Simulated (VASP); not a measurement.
# MgTl (Pm-3m) in VASP: further runs, part 2 of 2

VASP 6.6.1. Earlier steps stand in the parts before.

**3. Single point, r2SCAN (22.58 Å³/atom)**

This run uses another cell than the first one, of 22.58 Å³/atom.

POSCAR

```
MgTl
1.0
    3.5612431192      0.0000000000      0.0000000000
    0.0000000000      3.5612431192      0.0000000000
    0.0000000000      0.0000000000      3.5612431192
Mg Tl
1 1
Direct
    0.0000000000      0.0000000000      0.0000000000
    0.5000000000      0.5000000000      0.5000000000
```

INCAR.step1

```
ALGO = Normal
EDIFF = 1E-4
ENCUT = 520
GGA = PE
ISMEAR = 0
LASPH = T
LCHARG = F
LREAL = F
LWAVE = T
NBANDS = 14
NELM = 80
PREC = Accurate
SIGMA = 0.1
```

INCAR.step2

```
ALGO = Normal
EDIFF = 1E-6
ENCUT = 520
ISIF = 2
ISMEAR = 0
ISTART = 1
LASPH = T
LCHARG = F
LMIXTAU = T
LREAL = F
LWAVE = F
METAGGA = R2SCAN
NBANDS = 14
NELM = 80
PREC = Accurate
SIGMA = 0.1
```

KPOINTS

```
k-points
0
Gamma
  12 12 12
```

Potentials or basis: VASP PAW PBE potentials, release 64 (Mg, Tl_d).

Started as:

```sh
$ cat potpaw_PBE.64/Mg/POTCAR potpaw_PBE.64/Tl_d/POTCAR > POTCAR
$ cp INCAR.step1 INCAR
$ mpirun -np 1 vasp_std > vasp.out
$ cp INCAR.step2 INCAR
$ mpirun -np 1 vasp_std > vasp.out
```

OUTCAR:

```text
EDIFF = 1E-6
   ENCUT = 520
   ISIF = 2
   ISMEAR = 0
   ISTART = 1
   LASPH = T
   LREAL = F
   METAGGA = R2SCAN
   NELM = 80
   PREC = Accurate

 ion  position               nearest neighbor table
   1  0.000  0.000  0.000-   2 3.08   2 3.08   2 3.08   2 3.08   2 3.08   2 3.08   2 3.08   2 3.08

   2  0.500  0.500  0.500-   1 3.08   1 3.08   1 3.08   1 3.08   1 3.08   1 3.08   1 3.08   1 3.08

  LATTYP: Found a simple cubic cell.
 ALAT       =     3.5612431192

[... 597 lines left out ...]

------------------------ aborting loop because EDIFF is reached ----------------------------------------

  FORCE on cell =-STRESS in cart. coord.  units (eV):
  Direction    XX          YY          ZZ          XY          YZ          ZX
  --------------------------------------------------------------------------------------
  -------------------------------------------------------------------------------------
  Total        0.7368186      0.7368186      0.7368186     -0.0000000      0.0000000     -0.0000000
  in kB       26.1376357     26.1376357     26.1376357     -0.0000000      0.0000000     -0.0000000
  external PRESSURE =      26.1376357 kB  Pullay stress =       0.0000000 kB

 VOLUME and BASIS-vectors are now :
 -----------------------------------------------------------------------------
  energy-cutoff  :      520.00
  volume of cell :       45.17
      direct lattice vectors                 reciprocal lattice vectors
     3.561243119  0.000000000  0.000000000     0.280800823  0.000000000  0.000000000
     0.000000000  3.561243119  0.000000000     0.000000000  0.280800823  0.000000000
     0.000000000  0.000000000  3.561243119     0.000000000  0.000000000  0.280800823

 POSITION                                       TOTAL-FORCE (eV/Angst)
 -----------------------------------------------------------------------------------
      0.00000      0.00000      0.00000         0.000000      0.000000      0.000000
      1.78062      1.78062      1.78062         0.000000      0.000000      0.000000
 -----------------------------------------------------------------------------------
    total drift:                                0.000000      0.000000      0.000000

  FREE ENERGIE OF THE ION-ELECTRON SYSTEM (eV)
  ---------------------------------------------------
  free  energy   TOTEN  =       -57.3687463002 eV

  energy  without entropy=      -57.3645943427  energy(sigma->0) =      -57.36667032
```

OUTCAR.step1:

```text
EDIFF = 1E-4
   ENCUT = 520
   GGA = PE
   ISMEAR = 0
   LASPH = T
[... 630 lines left out ...]
 -----------------------------------------------------------------------------------
      0.00000      0.00000      0.00000         0.000000      0.000000      0.000000
      1.78062      1.78062      1.78062         0.000000      0.000000      0.000000
 -----------------------------------------------------------------------------------
    total drift:                                0.000000      0.000000      0.000000

  FREE ENERGIE OF THE ION-ELECTRON SYSTEM (eV)
  ---------------------------------------------------
  free  energy   TOTEN  =        -3.7448214720 eV

  energy  without entropy=       -3.7419956188  energy(sigma->0) =       -3.74340855
```

It took 81 s on 1 thread of Intel Xeon Platinum 8559C (Emerald Rapids), shared host; peak memory 0.2 GiB.

What came out:

```yaml
Free_energy: -57.3687 eV
Pressure: 2.6 GPa
Band_gap_on_the_k_mesh: zero (an odd number of electrons rules out a gap without spin polarisation)
```

Levels at points of the mesh, in eV from the Fermi level:
| k point | band 4 | band 5 | band 6 | band 7 | band 8 | band 9 | band 10 | band 11 |
| --- | --- | --- | --- | --- | --- | --- | --- | --- |
| (0.00, 0.00, 0.00) | -12.07 | -12.07 | -10.63 | 2.58 | 2.58 | 2.58 | 4.52 | 5.57 |
| (0.50, 0.00, 0.00) | -12.22 | -12.06 | -8.05 | -5.50 | 5.00 | 5.00 | 6.32 | 6.84 |
| (0.50, 0.50, 0.00) | -12.22 | -11.84 | -5.82 | -3.08 | -3.08 | -0.02 | 7.98 | 9.20 |
| (0.50, 0.50, 0.50) | -11.83 | -11.83 | -3.64 | -0.52 | -0.52 | -0.52 | 2.20 | 2.20 |

Caveat: the PAW data sets were made with another functional, which shifts forces and pressure a little; spin-orbit coupling is left out, which moves the levels of the heavy elements.

**4. Single point, r2SCAN (23.30 Å³/atom)**

This run uses another cell than the first one, of 23.30 Å³/atom.

POSCAR

```
MgTl
1.0
    3.5987326438      0.0000000000      0.0000000000
    0.0000000000      3.5987326438      0.0000000000
    0.0000000000      0.0000000000      3.5987326438
Mg Tl
1 1
Direct
    0.0000000000      0.0000000000      0.0000000000
    0.5000000000      0.5000000000      0.5000000000
```

INCAR.step1

```
PREC = Accurate
ENCUT = 520
ISMEAR = 0
SIGMA = 0.1
LREAL = F
LASPH = T
NELM = 100
NBANDS = 14
GGA = PE
ALGO = Normal
EDIFF = 1E-4
LWAVE = T
LCHARG = F
```

INCAR.step2

```
PREC = Accurate
ENCUT = 520
EDIFF = 1E-6
ISMEAR = 0
SIGMA = 0.1
LREAL = F
LASPH = T
NELM = 100
ALGO = Normal
ISIF = 2
LWAVE = F
LCHARG = F
METAGGA = R2SCAN
LMIXTAU = T
NBANDS = 14
ISTART = 1
```

KPOINTS

```
Automatic mesh
0
Gamma
  12 12 12
```

Started as:

```sh
$ cat potpaw_PBE.64/Mg/POTCAR potpaw_PBE.64/Tl_d/POTCAR > POTCAR
$ cp INCAR.step1 INCAR
$ mpirun -np 1 vasp_std > vasp.out
$ cp INCAR.step2 INCAR
$ mpirun -np 1 vasp_std > vasp.out
```

Wall time 79 s (1 thread of Intel Xeon Platinum 8559C (Emerald Rapids), shared host); peak memory 0.21 GiB.

It converged, with:

```yaml
Free_energy: -57.3857 eV
Pressure: 1.1 GPa
Band_gap_on_the_k_mesh: zero (an odd number of electrons rules out a gap without spin polarisation)
```

Levels at points of the mesh, in eV from the Fermi level:
| k point | band 5 | band 6 | band 7 | band 8 | band 9 | band 10 |
| --- | --- | --- | --- | --- | --- | --- |
| (0.00, 0.00, 0.00) | -12.01 | -10.39 | 2.56 | 2.56 | 2.56 | 4.24 |
| (0.50, 0.00, 0.00) | -11.99 | -7.92 | -5.34 | 4.94 | 4.94 | 6.33 |
| (0.50, 0.50, 0.00) | -11.79 | -5.77 | -2.94 | -2.94 | -0.06 | 7.77 |
| (0.50, 0.50, 0.50) | -11.78 | -3.71 | -0.42 | -0.42 | -0.42 | 2.17 |

Caveat: the PAW data sets were made with another functional, which shifts forces and pressure a little; spin-orbit coupling is left out, which moves the levels of the heavy elements.

**5. Single point, r2SCAN**

This run uses another cell than the first one, of 23.88 Å³/atom.

POSCAR

```
MgTl
1.0
    3.6280000000      0.0000000000      0.0000000000
    0.0000000000      3.6280000000      0.0000000000
    0.0000000000      0.0000000000      3.6280000000
Mg Tl
1 1
Direct
    0.0000000000      0.0000000000      0.0000000000
    0.5000000000      0.5000000000      0.5000000000
```

INCAR.step1

```
ALGO = Normal
EDIFF = 1E-4
ENCUT = 520
GGA = PE
ISMEAR = 0
LASPH = True
LCHARG = False
LREAL = False
LWAVE = True
NBANDS = 14
NELM = 100
PREC = Accurate
SIGMA = 0.1
```

INCAR.step2

```
ALGO = Normal
EDIFF = 1E-6
ENCUT = 520
ISIF = 2
ISMEAR = 0
ISTART = 1
LASPH = True
LCHARG = True
LELF = True
LMIXTAU = True
LREAL = False
LVHAR = True
LWAVE = False
METAGGA = R2SCAN
NBANDS = 14
NELM = 100
PREC = Accurate
SIGMA = 0.1
```

KPOINTS

```
k-points
0
Gamma
  12 12 12
```

Started as:

```sh
$ cat potpaw_PBE.64/Mg/POTCAR potpaw_PBE.64/Tl_d/POTCAR > POTCAR
$ cp INCAR.step1 INCAR
$ mpirun -np 1 vasp_std > vasp.out
$ cp INCAR.step2 INCAR
$ mpirun -np 1 vasp_std > vasp.out
```

Run time: 80 s. Hardware: 1 thread of Intel Xeon Platinum 8559C (Emerald Rapids), shared host; peak memory 0.21 GiB.

It converged, with:

- Free energy: -57.3902 eV
- Pressure: 0.1 GPa
- Band gap on the k mesh: zero (an odd number of electrons rules out a gap without spin polarisation)

Levels at points of the mesh, in eV from the Fermi level:
```tsv
k point	band 5	band 6	band 7	band 8	band 9	band 10
(0.00, 0.00, 0.00)	-11.96	-10.21	2.55	2.55	2.55	4.03
(0.50, 0.00, 0.00)	-11.94	-7.81	-5.21	4.89	4.89	6.35
(0.50, 0.50, 0.00)	-11.75	-5.74	-2.84	-2.84	-0.09	7.62
(0.50, 0.50, 0.50)	-11.74	-3.75	-0.35	-0.35	-0.35	2.15
```

Caveat: the PAW data sets were made with another functional, which shifts forces and pressure a little; spin-orbit coupling is left out, which moves the levels of the heavy elements.

**6. Single point, r2SCAN**

This run uses another cell than the first one, of 24.02 Å³/atom.

POSCAR

```
MgTl
1.0
    3.6354569419      0.0000000000      0.0000000000
    0.0000000000      3.6354569419      0.0000000000
    0.0000000000      0.0000000000      3.6354569419
Mg Tl
1 1
Direct
    0.0000000000      0.0000000000      0.0000000000
    0.5000000000      0.5000000000      0.5000000000
```

INCAR.step1

```
  ALGO = Normal
  EDIFF = 1E-4
  ENCUT = 520
  GGA = PE
  ISMEAR = 0
  LASPH = True
  LCHARG = False
  LREAL = False
  LWAVE = True
  NBANDS = 14
  NELM = 60
  PREC = Accurate
  SIGMA = 0.1
```

INCAR.step2

```
  ALGO = Normal
  EDIFF = 1E-6
  ENCUT = 520
  ISIF = 2
  ISMEAR = 0
  ISTART = 1
  LASPH = True
  LCHARG = False
  LMIXTAU = True
  LREAL = False
  LWAVE = False
  METAGGA = R2SCAN
  NBANDS = 14
  NELM = 60
  PREC = Accurate
  SIGMA = 0.1
```

KPOINTS is that of step 5.

Potentials or basis: VASP PAW PBE potentials, release 64 (Mg, Tl_d).

Started as:

```sh
$ cat potpaw_PBE.64/Mg/POTCAR potpaw_PBE.64/Tl_d/POTCAR > POTCAR
$ cp INCAR.step1 INCAR
$ mpirun -np 1 vasp_std > vasp.out
$ cp INCAR.step2 INCAR
$ mpirun -np 1 vasp_std > vasp.out
```

Wall time 79 s (1 thread of Intel Xeon Platinum 8559C (Emerald Rapids), shared host); peak memory 0.2 GiB.

Results (log left out):

```yaml
Free_energy: -57.3902 eV
Pressure: -0.2 GPa
Band_gap_on_the_k_mesh: zero (an odd number of electrons rules out a gap without spin polarisation)
```

Levels at points of the mesh, in eV from the Fermi level:
```tsv
k point	band 4	band 5	band 6	band 7	band 8	band 9	band 10	band 11
(0.00, 0.00, 0.00)	-11.95	-11.95	-10.16	2.55	2.55	2.55	3.98	5.51
(0.50, 0.00, 0.00)	-12.05	-11.93	-7.79	-5.18	4.88	4.88	6.35	6.39
(0.50, 0.50, 0.00)	-12.07	-11.74	-5.73	-2.81	-2.81	-0.09	7.58	8.89
(0.50, 0.50, 0.50)	-11.73	-11.73	-3.77	-0.34	-0.34	-0.34	2.15	2.15
```

Caveat: the PAW data sets were made with another functional, which shifts forces and pressure a little; spin-orbit coupling is left out, which moves the levels of the heavy elements.

**7. Summary**

```tsv
cell	gap on the mesh (eV)	pressure (GPa)
a = 3.523 Å, 2 atoms	none	4.4
a = 3.561 Å, 2 atoms	none	2.6
a = 3.599 Å, 2 atoms	none	1.1
a = 3.628 Å, 2 atoms	none	0.1
a = 3.635 Å, 2 atoms	none	-0.2
```

Alike in all rows: task single point; level r2SCAN; potentials or basis VASP PAW PBE potentials, release 64 (Mg, Tl_d); no spin polarisation; k mesh 12 × 12 × 12; cutoff (eV) 520; smearing gaussian 0.1 eV.

Caveats: the PAW data sets were made with another functional, which shifts forces and pressure a little; spin-orbit coupling is left out, which moves the levels of the heavy elements; the cell stands under pressure (at least some runs).

Absolute energies hang on the potentials; compare differences alone.
